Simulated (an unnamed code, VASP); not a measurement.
## Cross-check of Ge2SeN2 between VASP and the unnamed code

Wanted: the spread between two codes on one cell, functional and k mesh. The cell is taken from a series of runs on this material, whose earlier steps may have relaxed, scaled, displaced or heated it; both programs get it as it stands.

Program: the unnamed code. Level of theory: plane waves, with VASP 6.6.1 beside it; PBE. Results are calculated unless marked as measured.

## 1. The structure

It takes space group Cmc2_1 (No. 36, orthorhombic). The conventional cell has a = 11.278 Å, b = 5.903 Å, c = 5.183 Å, α = 90.00°, β = 90.00°, γ = 90.00°. Ge has 3 N at 1.85 to 1.88 Å and 1 Se at 2.38 Å nearest. Nearest to Se lie 2 Ge at 2.38 Å. Nearest to N lie 3 Ge at 1.85 to 1.88 Å. Farther neighbours and most contacts between anions are not listed.

Coordinates:

```xyz
10
Lattice="5.6390 -2.9515 0.0000 5.6390 2.9515 0.0000 0.0000 0.0000 5.1832" Properties=species:S:1:pos:R:3 pbc="T T T"
Ge    2.0743   -0.8848    1.7297
Ge    9.2037   -0.8848    1.7297
Ge    9.2037    0.8848    4.3214
Ge    2.0743    0.8848    4.3214
Se    5.6390    1.2408    0.9020
Se    5.6390   -1.2408    3.4936
N     2.4659   -0.7561    3.5312
N     8.8121   -0.7561    3.5312
N     8.8121    0.7561    0.9395
N     2.4659    0.7561    0.9395
```

## 2. VASP: single point, PBE

With cell and atoms fixed, the geometry can't cause a difference; cores, projectors, grids and the points listed under the comparison can.

Lines of VASP's logs that name or quote its potential files are left out.

Contents of INCAR:

```
SYSTEM = Ge2SeN2
PREC = Accurate
ENCUT = 520
EDIFF = 1E-06
NELM = 120
ISMEAR = 0
SIGMA = 0.01
LREAL = .FALSE.
ALGO = Normal
GGA = PE
NBANDS = 54
LORBIT = 11
LWAVE = .FALSE.
LCHARG = .FALSE.
ISIF = 2
LASPH = .TRUE.
GGA_COMPAT = .FALSE.
EFERMI = MIDGAP
KPAR = 2
```

Contents of POSCAR:

```
Ge2SeN2
1.0
    5.6390191657     -2.9515389733      0.0000000000
    5.6390191657      2.9515389733      0.0000000000
    0.0000000000      0.0000000000      5.1832370000
Ge Se N
4 2 4
Direct
    0.3338190000      0.0340300000      0.3337200000
    0.9659700000      0.6661810000      0.3337200000
    0.6661810000      0.9659700000      0.8337200000
    0.0340300000      0.3338190000      0.8337200000
    0.2898020000      0.7101980000      0.1740270000
    0.7101980000      0.2898020000      0.6740270000
    0.3467340000      0.0905590000      0.6812670000
    0.9094410000      0.6532660000      0.6812670000
    0.6532660000      0.9094410000      0.1812670000
    0.0905590000      0.3467340000      0.1812670000
```

Contents of KPOINTS:

```
Automatic mesh
0
Gamma
4 4 4
0 0 0
```

PAW data sets: Ge_d, Se and N (PBE family, release 64).

Command:

```console
$ mpirun -np 2 vasp_std
```

Numbers of over 12 decimals in the logs are rounded to 6 here.

Log:

```text
[banner, memory and clock lines left out]
running    2 mpi-ranks, on    1 nodes
 distrk:  each k-point on    1 cores,    2 groups
 distr:  one band on    1 cores,    1 groups

 POSCAR found type information on POSCAR GeSeN
 POSCAR found :  3 types and      10 ions
 LDA part: xc-table for (Slater+PW92), standard interpolation
 POSCAR, INCAR and KPOINTS ok, starting setup
 FFT: planning ... GRIDC
 FFT: planning ... GRID_SOFT
 FFT: planning ... GRID
 WAVECAR not read
 entering main loop
       N       E                     dE             d eps       ncg     rms          rms(c)
DAV:   1     0.122269943890E+04    0.12227E+04   -0.39991E+04  2970   0.370E+03
DAV:   2     0.204305569142E+03   -0.10184E+04   -0.97241E+03  2284   0.109E+03
DAV:   3    -0.440489915500E+02   -0.24835E+03   -0.24193E+03  2582   0.263E+02
DAV:   4    -0.665041440233E+02   -0.22455E+02   -0.22227E+02  2848   0.931E+01
DAV:   5    -0.672581174628E+02   -0.75397E+00   -0.75098E+00  2760   0.170E+01    0.178E+01
DAV:   6    -0.586294026390E+02    0.86287E+01   -0.33540E+01  3382   0.423E+01    0.701E+00
DAV:   7    -0.588561409555E+02   -0.22674E+00   -0.41728E+00  2592   0.860E+00    0.468E+00
DAV:   8    -0.588242184944E+02    0.31922E-01   -0.60593E-01  3180   0.573E+00    0.153E+00
DAV:   9    -0.588053030027E+02    0.18915E-01   -0.15327E-01  3480   0.236E+00    0.367E-01
DAV:  10    -0.588069282713E+02   -0.16253E-02   -0.16857E-02  2576   0.727E-01    0.165E-01
DAV:  11    -0.588076658134E+02   -0.73754E-03   -0.26220E-03  2856   0.261E-01    0.991E-02
DAV:  12    -0.588076752649E+02   -0.94516E-05   -0.68580E-04  3262   0.141E-01    0.193E-02
DAV:  13    -0.588076750116E+02    0.25330E-06   -0.11766E-04  3144   0.121E-01    0.734E-03
DAV:  14    -0.588076750306E+02   -0.18956E-07   -0.13484E-05  2568   0.214E-02    0.270E-03
DAV:  15    -0.588076752657E+02   -0.23514E-06   -0.24347E-06  2272   0.894E-03
   1 F= -.58807675E+02 E0= -.58807675E+02  d E =0.000000E+00
```

Parts of OUTCAR (step 2):

```text
ion  position               nearest neighbor table
   1  0.334  0.034  0.334-   7 1.85  10 1.86   9 1.88   5 2.38
   2  0.966  0.666  0.334-   8 1.85   9 1.86  10 1.88   5 2.38
   3  0.666  0.966  0.834-   9 1.85   8 1.86   7 1.88   6 2.38
   4  0.034  0.334  0.834-  10 1.85   7 1.86   8 1.88   6 2.38
   5  0.290  0.710  0.174-   1 2.38   2 2.38
   6  0.710  0.290  0.674-   3 2.38   4 2.38
   7  0.347  0.091  0.681-   1 1.85   4 1.86   3 1.88
   8  0.909  0.653  0.681-   2 1.85   3 1.86   4 1.88
   9  0.653  0.909  0.181-   3 1.85   2 1.86   1 1.88
  10  0.091  0.347  0.181-   4 1.85   1 1.86   2 1.88

  LATTYP: Found a base centered orthorhombic cell.
 ALAT       =     5.9030779466
 B/A-ratio  =     1.9105352214
 C/A-ratio  =     0.8780566760

 Subroutine GETGRP returns: Found  4 space group operations
 (whereof  2 operations were pure point group operations)

The static configuration has the point symmetry C_1h.
 The point group associated with its full space group is C_2v.

 Found     21 irreducible k-points:

   k-points           NKPTS =     21   k-points in BZ     NKDIM =     21   number of bands    NBANDS=     54

   dimension x,y,z NGX =    48 NGY =   48 NGZ =   40
   dimension x,y,z NGXF=    96 NGYF=   96 NGZF=   80

   ENCUT  =  520.0 eV  38.22 Ry    6.18 a.u.  11.83 11.83  9.64*2*pi/ulx,y,z

   NELECT =      88.0000    total number of electrons

 k-points in reciprocal lattice and weights: Automatic mesh
   0.00000000  0.00000000  0.00000000       0.016
   0.25000000  0.00000000  0.00000000       0.062
   0.50000000  0.00000000  0.00000000       0.031
   0.25000000  0.25000000  0.00000000       0.031
   0.50000000  0.25000000  0.00000000       0.062
  -0.25000000  0.25000000  0.00000000       0.031
   0.50000000  0.50000000  0.00000000       0.016
   0.00000000  0.00000000  0.25000000       0.031
   0.25000000  0.00000000  0.25000000       0.125
[...]
-0.25000000  0.25000000  0.50000000       0.031
   0.50000000  0.50000000  0.50000000       0.016

 average (electrostatic) potential at core
       1 -75.8840       2 -75.8840       3 -75.8840       4 -75.8840       5 -53.9662
       6 -53.9662       7 -64.8070       8 -64.8070       9 -64.8070      10 -64.8070

 E-fermi :   4.0619

 k-point     1 :       0.0000    0.0000    0.0000
  band No.  band energies     occupation
    ...
     40       2.1987      2.00000
     41       2.2693      2.00000
     42       2.8714      2.00000
     43       2.9967      2.00000
     44       3.0830      2.00000
     45       4.9130      0.00000
     46       6.2735      0.00000
     47       6.3050      0.00000
     48       7.6488      0.00000
     49       7.8642      0.00000
    ...

 k-point     2 :       0.2500    0.0000    0.0000
  band No.  band energies     occupation
    ...
     40       2.0721      2.00000
     41       2.2325      2.00000
     42       2.3469      2.00000
     43       2.8939      2.00000
     44       3.0582      2.00000
     45       5.6513      0.00000
     46       6.3882      0.00000
     47       6.7127      0.00000
     48       7.7064      0.00000
     49       8.2719      0.00000
    ...

 k-point     3 :       0.5000    0.0000    0.0000
  band No.  band energies     occupation
    ...
     40       1.8171      2.00000
     41       1.9541      2.00000
     42       2.0137      2.00000
     43       2.8504      2.00000
     44       3.1602      2.00000
     45       6.4756      0.00000
     46       6.4825      0.00000
     47       7.0654      0.00000
     48       7.6531      0.00000
     49       8.3826      0.00000
    ...

  Total        0.3933607      0.5682108      0.6351163      0.0000000      0.0000000      0.0000000
  in kB        3.6527371      5.2763907      5.8976730      0.0000000      0.0000000      0.0000000
  external PRESSURE =       4.9422669 kB  Pullay stress =       0.0000000 kB

  energy-cutoff  :      520.00
  volume of cell :      172.54
      direct lattice vectors                 reciprocal lattice vectors
     5.639019166 -2.951538973  0.000000000     0.088667902 -0.169403150  0.000000000
     5.639019166  2.951538973  0.000000000     0.088667902  0.169403150  0.000000000
     0.000000000  0.000000000  5.183237000     0.000000000  0.000000000  0.192929631

 POSITION                                       TOTAL-FORCE (eV/Angst)
 -----------------------------------------------------------------------------------
      2.07431     -0.88484      1.72975        -0.034606     -0.008639     -0.005344
      9.20373     -0.88484      1.72975         0.034606     -0.008639     -0.005344
      9.20373      0.88484      4.32137         0.034606      0.008639     -0.005344
      2.07431      0.88484      4.32137        -0.034606      0.008639     -0.005344
      5.63902      1.24082      0.90202        -0.000000     -0.016830     -0.014060
      5.63902     -1.24082      3.49364        -0.000000      0.016830     -0.014060
      2.46590     -0.75611      3.53117        -0.001873     -0.007690      0.012374
      8.81213     -0.75611      3.53117         0.001873     -0.007690      0.012374
      8.81213      0.75611      0.93955         0.001873      0.007690      0.012374
      2.46590      0.75611      0.93955        -0.001873      0.007690      0.012374
 -----------------------------------------------------------------------------------
    total drift:                               -0.000001     -0.000000      0.004927

  FREE ENERGIE OF THE ION-ELECTRON SYSTEM (eV)
  ---------------------------------------------------
  free  energy   TOTEN  =       -58.8076752657 eV

  energy  without entropy=      -58.8076752657  energy(sigma->0) =      -58.80767527

 total charge
# of ion       s       p       d       tot
------------------------------------------
    1        1.026   1.249  10.270  12.544
    2        1.026   1.249  10.270  12.544
    3        1.026   1.249  10.270  12.544
    4        1.026   1.249  10.270  12.544
    5        1.482   2.333   0.032   3.847
    6        1.482   2.333   0.032   3.847
    7        1.227   2.544   0.000   3.771
    8        1.227   2.544   0.000   3.771
    9        1.227   2.544   0.000   3.771
   10        1.227   2.544   0.000   3.771
--------------------------------------------------
tot         11.975  19.838  41.142  72.955

[... 3 further parts left out ...]
```

The run ends at a pressure of 0.49 GPa, with forces up to 0.036 eV/Å.

## 3. The unnamed code: single point, PBE

The unnamed code runs on its PAW soft_1 files.

The same cell, functional and mesh now go to the unnamed code, which takes its cutoff from its data sets.

Contents of input.yaml:

```yaml
crystal:
  lattice:
    - [5.6390191657, -2.9515389733, 0.0]
    - [5.6390191657, 2.9515389733, 0.0]
    - [0.0, 0.0, 5.183237]
  atoms:
    - { symbol: Ge, position: [0.333819, 0.03403, 0.33372] }
    - { symbol: Ge, position: [0.96597, 0.666181, 0.33372] }
    - { symbol: Ge, position: [0.666181, 0.96597, 0.83372] }
    - { symbol: Ge, position: [0.03403, 0.333819, 0.83372] }
    - { symbol: Se, position: [0.289802, 0.710198, 0.174027] }
    - { symbol: Se, position: [0.710198, 0.289802, 0.674027] }
    - { symbol: "N", position: [0.346734, 0.090559, 0.681267] }
    - { symbol: "N", position: [0.909441, 0.653266, 0.681267] }
    - { symbol: "N", position: [0.653266, 0.909441, 0.181267] }
    - { symbol: "N", position: [0.090559, 0.346734, 0.181267] }
kpoints:
  mp_grid: { grid: [4, 4, 4] }
hamiltonian:
  xc: pbe
  pseudopotentials: { kind: paw, paw: { folder: soft_1 } }
scf:
  occupations: { method: fixed }
  n_extra_bands: 118
output:
  optics: { e_range: [0, 25], de: 0.1, sigma: 0.2 }
```

Command:

```console
$ dft run input.yaml --threads 2 --pin off --max-ram 92160MiB --backend cuda --events-out ev --progress --plain --runs-dir out --devices 1 --max-vram 13GiB
```

Log:

```text
scf.n_extra_bands = 118 over 54 filled bands (N_el = 108.0): the run solves 172 bands
GPUs: using 1 of 1 available (devices: 1).
Engine: dft, x86_64-unknown-linux-gnu
Pseudopotentials: kind: paw
Pseudopotential: Ge, paw, valence charge 14, recommended cutoff 420 eV (normal), soft_1/Ge.paw
Pseudopotential: Se, paw, valence charge 16, recommended cutoff 420 eV (normal), soft_1/Se.paw
Pseudopotential: N, paw, valence charge 5, recommended cutoff 420 eV (normal), soft_1/N.paw
Functional definition: PBE
  parameter kappa = 0.804
  parameter beta = 0.066725
  exchange = pbe_x(kappa = kappa, mu = beta*pi^2/3)
  correlation = pbe_c(beta = beta)
device memory: the entry about to start is reckoned to put 4.7 GiB on a device that reports 54.1 GiB free (of which the cap on the GPU budget leaves the run 13.0 GiB)
GPU FFT provider: cuFFT
GPU libraries: cuBLAS 13.8.2, cuFFT 12.4.0, cuSOLVER 12.3.4
Crystal: 10 atoms, lattice volume = 172.537 Å³
Basis set: ecut = 420 eV, 3383 PW (Γ)
Bands: 172, of which v1, the nominal top of the filled ones, is band 54 counted from 1 (53 counted from 0)
Symmetry: 4 space group operations
Space group: Cmc21 (ITA 36), of the structure as read, at distance tolerance 5.6e-5 Å
k-points: 21 of 64 (time reversal used)
Non-local potential: Ge, projectors of the file, l = 0: 2, l = 1: 2, l = 2: 3, l = 3: 1
Non-local potential: Se, projectors of the file, l = 0: 2, l = 1: 2, l = 2: 3, l = 3: 1
Non-local potential: N, projectors of the file, l = 0: 2, l = 1: 2, l = 2: 1
PAW form: soft (Blöchl's): semilocal exchange-correlation on the pseudo side does not see the compensation charge
PAW one-centre angular grid: Ge, 590 points (default); XC on 64 Gauss nodes
PAW one-centre angular grid: Se, 590 points (default); XC on 64 Gauss nodes
PAW one-centre angular grid: N, 110 points (default); XC on 64 Gauss nodes
Initial density: superposition of atomic densities (chi_scale 0.1, normalization cell, long waves kept (reshape's long-wave potential 0.02 eV rms))
Initial wavefunctions: pseudopotential atomic-orbital guess
GPU buffer pool allocated for 72900 grid points (all kernels)
GPU transforms: local potential and band sums: pruned to the plane-wave sphere, on 45×45×36
Functional: x = pbe(κ = 0.804, μ = 0.219515), c = pbe(β = 0.066725)
SCF iter   1: F=—  HF=-29658.080482 eV  |F-HF|=—  |Δ(HF+E_count)|=         —  Δρ=9.19e-2  dr2=1.51e1  ethr=3.10e-3  ⟨swp⟩=4.2  Hψ=12208  notcnv=0  defer=2389
preconditioner: auto → Resta (q_TF=auto, 2.523 Å⁻¹)  ε∞=1.5  [insulator: Δε(μ)=1.058 eV  Ē_g=38.672 eV  n_scr=46 (ndim 8)  ℏωp=26.5 eV  f_vac=0.060  ε∞_Penn≈1.5]
SCF iter   2: F=—  HF=-29655.174131 eV  |F-HF|=—  |Δ(HF+E_count)|=    2.91e0  Δρ=5.15e-2  dr2=3.88e0  ethr=3.10e-3  ⟨swp⟩=2.0  Hψ=4758  notcnv=0  defer=2383
SCF iter   3: F=—  HF=-29654.374503 eV  |F-HF|=—  |Δ(HF+E_count)|=   8.00e-1  Δρ=2.08e-2  dr2=3.92e-1  ethr=3.10e-3  ⟨swp⟩=2.0  Hψ=4210  notcnv=0  defer=2425
SCF iter   4: F=—  HF=-29654.336932 eV  |F-HF|=—  |Δ(HF+E_count)|=   3.76e-2  Δρ=3.73e-3  dr2=2.22e-2  ethr=3.63e-4  ⟨swp⟩=2.9  Hψ=2403  notcnv=0  defer=2433
SCF iter   5: F=—  HF=-29654.333056 eV  |F-HF|=—  |Δ(HF+E_count)|=   3.88e-3  Δρ=7.13e-4  dr2=5.20e-4  ethr=2.05e-5  ⟨swp⟩=2.0  Hψ=2411  notcnv=0  defer=2436
SCF iter   6: F=—  HF=-29654.333440 eV  |F-HF|=—  |Δ(HF+E_count)|=   3.84e-4  Δρ=2.82e-4  dr2=1.25e-4  ethr=4.81e-7  ⟨swp⟩=2.0  Hψ=2312  notcnv=0  defer=2435
SCF iter   7: F=—  HF=-29654.333621 eV  |F-HF|=—  |Δ(HF+E_count)|=   1.81e-4  Δρ=6.98e-5  dr2=9.07e-6  ethr=1.16e-7  ⟨swp⟩=2.0  Hψ=2159  notcnv=0  defer=2378
SCF iter   8: F=—  HF=-29654.333719 eV  |F-HF|=—  |Δ(HF+E_count)|=   9.77e-5  Δρ=2.31e-5  dr2=7.01e-7  ethr=8.40e-9  ⟨swp⟩=2.0  Hψ=4310  notcnv=0  defer=2377
SCF iter   9: F=—  HF=-29654.333719 eV  |F-HF|=—  |Δ(HF+E_count)|=   7.04e-7  Δρ=5.58e-6  dr2=5.76e-8  ethr=6.49e-10  ⟨swp⟩=2.0  Hψ=2159  notcnv=0  defer=2377
SCF iter  10: F=—  HF=-29654.333719 eV  |F-HF|=—  |Δ(HF+E_count)|=   7.83e-8  Δρ=1.60e-6  dr2=4.01e-9  ethr=5.33e-11  ⟨swp⟩=2.0  Hψ=2159  notcnv=0  defer=2377
SCF iter  11: F=—  HF=-29654.333719 eV  |F-HF|=—  |Δ(HF+E_count)|=   1.13e-8  Δρ=5.26e-7  dr2=6.30e-10  ethr=3.71e-12  ⟨swp⟩=2.0  Hψ=2369  notcnv=0  defer=2377
SCF iter  12: F=—  HF=-29654.333719 eV  |F-HF|=—  |Δ(HF+E_count)|=  4.91e-10  Δρ=2.80e-7  dr2=1.65e-10  ethr=1.00e-12  ⟨swp⟩=2.0  Hψ=1724  notcnv=0  defer=2377
SCF iter  13: F=-29654.333719 eV  HF=-29654.333719 eV  |F-HF|=3.64e-12  |Δ(HF+E_count)|=  2.55e-11  Δρ=6.28e-8  dr2=8.64e-12  ethr=1.00e-12  ⟨swp⟩=11.9  Hψ=28590  notcnv=0
SCF 1 converged in 13 iterations: F = -29654.333719 eV  dr2 = 8.64e-12
  greatest PAW one-centre occupation: 1.000 electrons in one spin orbital (limit 2), on the Se atom at site 5 (counted from 0), in its partial waves of l = 2
device memory: the entry about to start is reckoned to put 0.1 GiB on a device that reports 57.3 GiB free (of which the cap on the GPU budget leaves the run 13.0 GiB)
Optics k sum: 0 of 21 k-points
[...]
Optics k sum: 5 of 21 k-points
Optics k sum: 6 of 21 k-points
[...]
Optics k sum: 21 of 21 k-points
device memory: the entry about to start is reckoned to put 0.1 GiB on a device that reports 33.6 GiB free (of which the cap on the GPU budget leaves the run 13.0 GiB)
SCF converged after 13 iterations
Free energy (F): -29654.333719 eV
Harris-Foulkes:  -29654.333719 eV  (|F-HF|=3.64e-12)
Internal energy: -29654.333719 eV  (E = F + TS)
E sigma→0 (E₀):  -29654.333719 eV
Fermi energy:    6.783025 eV
--- Per-component energies (eV) ---
  E_band       = -1472.633082
  E_kinetic    = 1104.731661
  E_local      = -16150.115578  (includes V_loc(G=0)·N_el)
  E_nonlocal   = 321.088490
  E_hartree    = 7822.758391
  E_xc         = -688.447612
  E_vxc        = -735.268029  (∫ρ·V_xc dr)
  E_paw        = -12846.547727  (= ΣΔE_a)
  E_vpaw       = -1658.589297  (= ΣTr[D̂ρ^β])
  E_aug_tail   = 0.002947  (compensation charges beyond the density's cutoff)
  E_ewald      = -9217.804291
  E_smearing   = -0.000000  (= −TS)
  E_closure    = 0.000000  (closes the sum)
  Σ components = -29654.333719   (vs F -29654.333719, Δ=0.00e0)
--- Band table (eV; the first three rows and the last of 21) ---
  k-point 0: bands = [... 50 lower, 5.8350, 6.4393, 6.5691, 6.6544, 8.4774, 9.8427, 9.8763, 11.2193, ... 114 higher]
  k-point 1: bands = [... 50 lower, 5.8651, 6.3319, 6.3715, 6.4514, 9.1874, 9.8915, 10.1796, 10.6092, ... 114 higher]
  k-point 2: bands = [... 50 lower, 6.1064, 6.1064, 6.4816, 6.4816, 9.7496, 9.7496, 9.8600, 9.8600, ... 114 higher]
  k-point 20: bands = [... 50 lower, 5.7352, 5.7352, 6.2626, 6.2626, 10.4052, 10.4052, 10.6762, 10.6762, ... 114 higher]
```

The job ended after 49 s (1 × NVIDIA H100 80GB HBM3 (shared by up to 6 runs) with 2 threads of AMD EPYC 7R13 (Zen 3), shared host; peak memory 2.6 GiB).

Reading the cycles: dr2 is the Hartree energy of the density residual (eV), the measure of convergence; HF is the Harris–Foulkes estimate of the energy, which meets the free energy F at convergence.

## 4. Comparison

Known differences besides the potentials themselves: fixed occupations in the unnamed code, narrow Gaussian smearing in VASP; the data sets hold 108 valence electrons in the unnamed code (on its PAW soft_1 files) and 88 in VASP; the cutoff is 420 eV in the unnamed code and 520 eV in VASP. Total energies have different zeros and are not compared.

Compared:

```tsv
quantity	unnamed code	VASP	difference
gap on the k mesh (eV)	1.694	1.702	-0.008
```

A gap on the mesh is an upper bound, since the band edges may lie between its points.

## 5. What came out

```yaml
difference_in_gap_on_the_k_mesh_single_point_pbe: -0.0078 eV
```

**Reading.** The difference in gap on the k mesh is -0.0078 eV (single point, PBE), within the 0.08 eV picked in this series as the mark of a large difference. The data sets hold unlike numbers of valence electrons (108 in the unnamed code and 88 in VASP), so part of the differences may come from the potentials. Such differences can come from data sets, numerical settings and the points named under the comparisons, not from the functional's error against experiment.

[Lines on the potential files, build, host, timing and source positions are cut from VASP's logs without a mark.]

[Logs are printed without paths, hosts, clocks, repeated set-up lines and the standing remarks that a program may print on its own settings, such as how far it seeks lower states.]

[Hosts, paths, dates, database ids (printed as entryN), source tags and the programs' standing remarks are cut or masked in the printed files.]

[VASP runs that did not converge can be left out without a line of their own.]
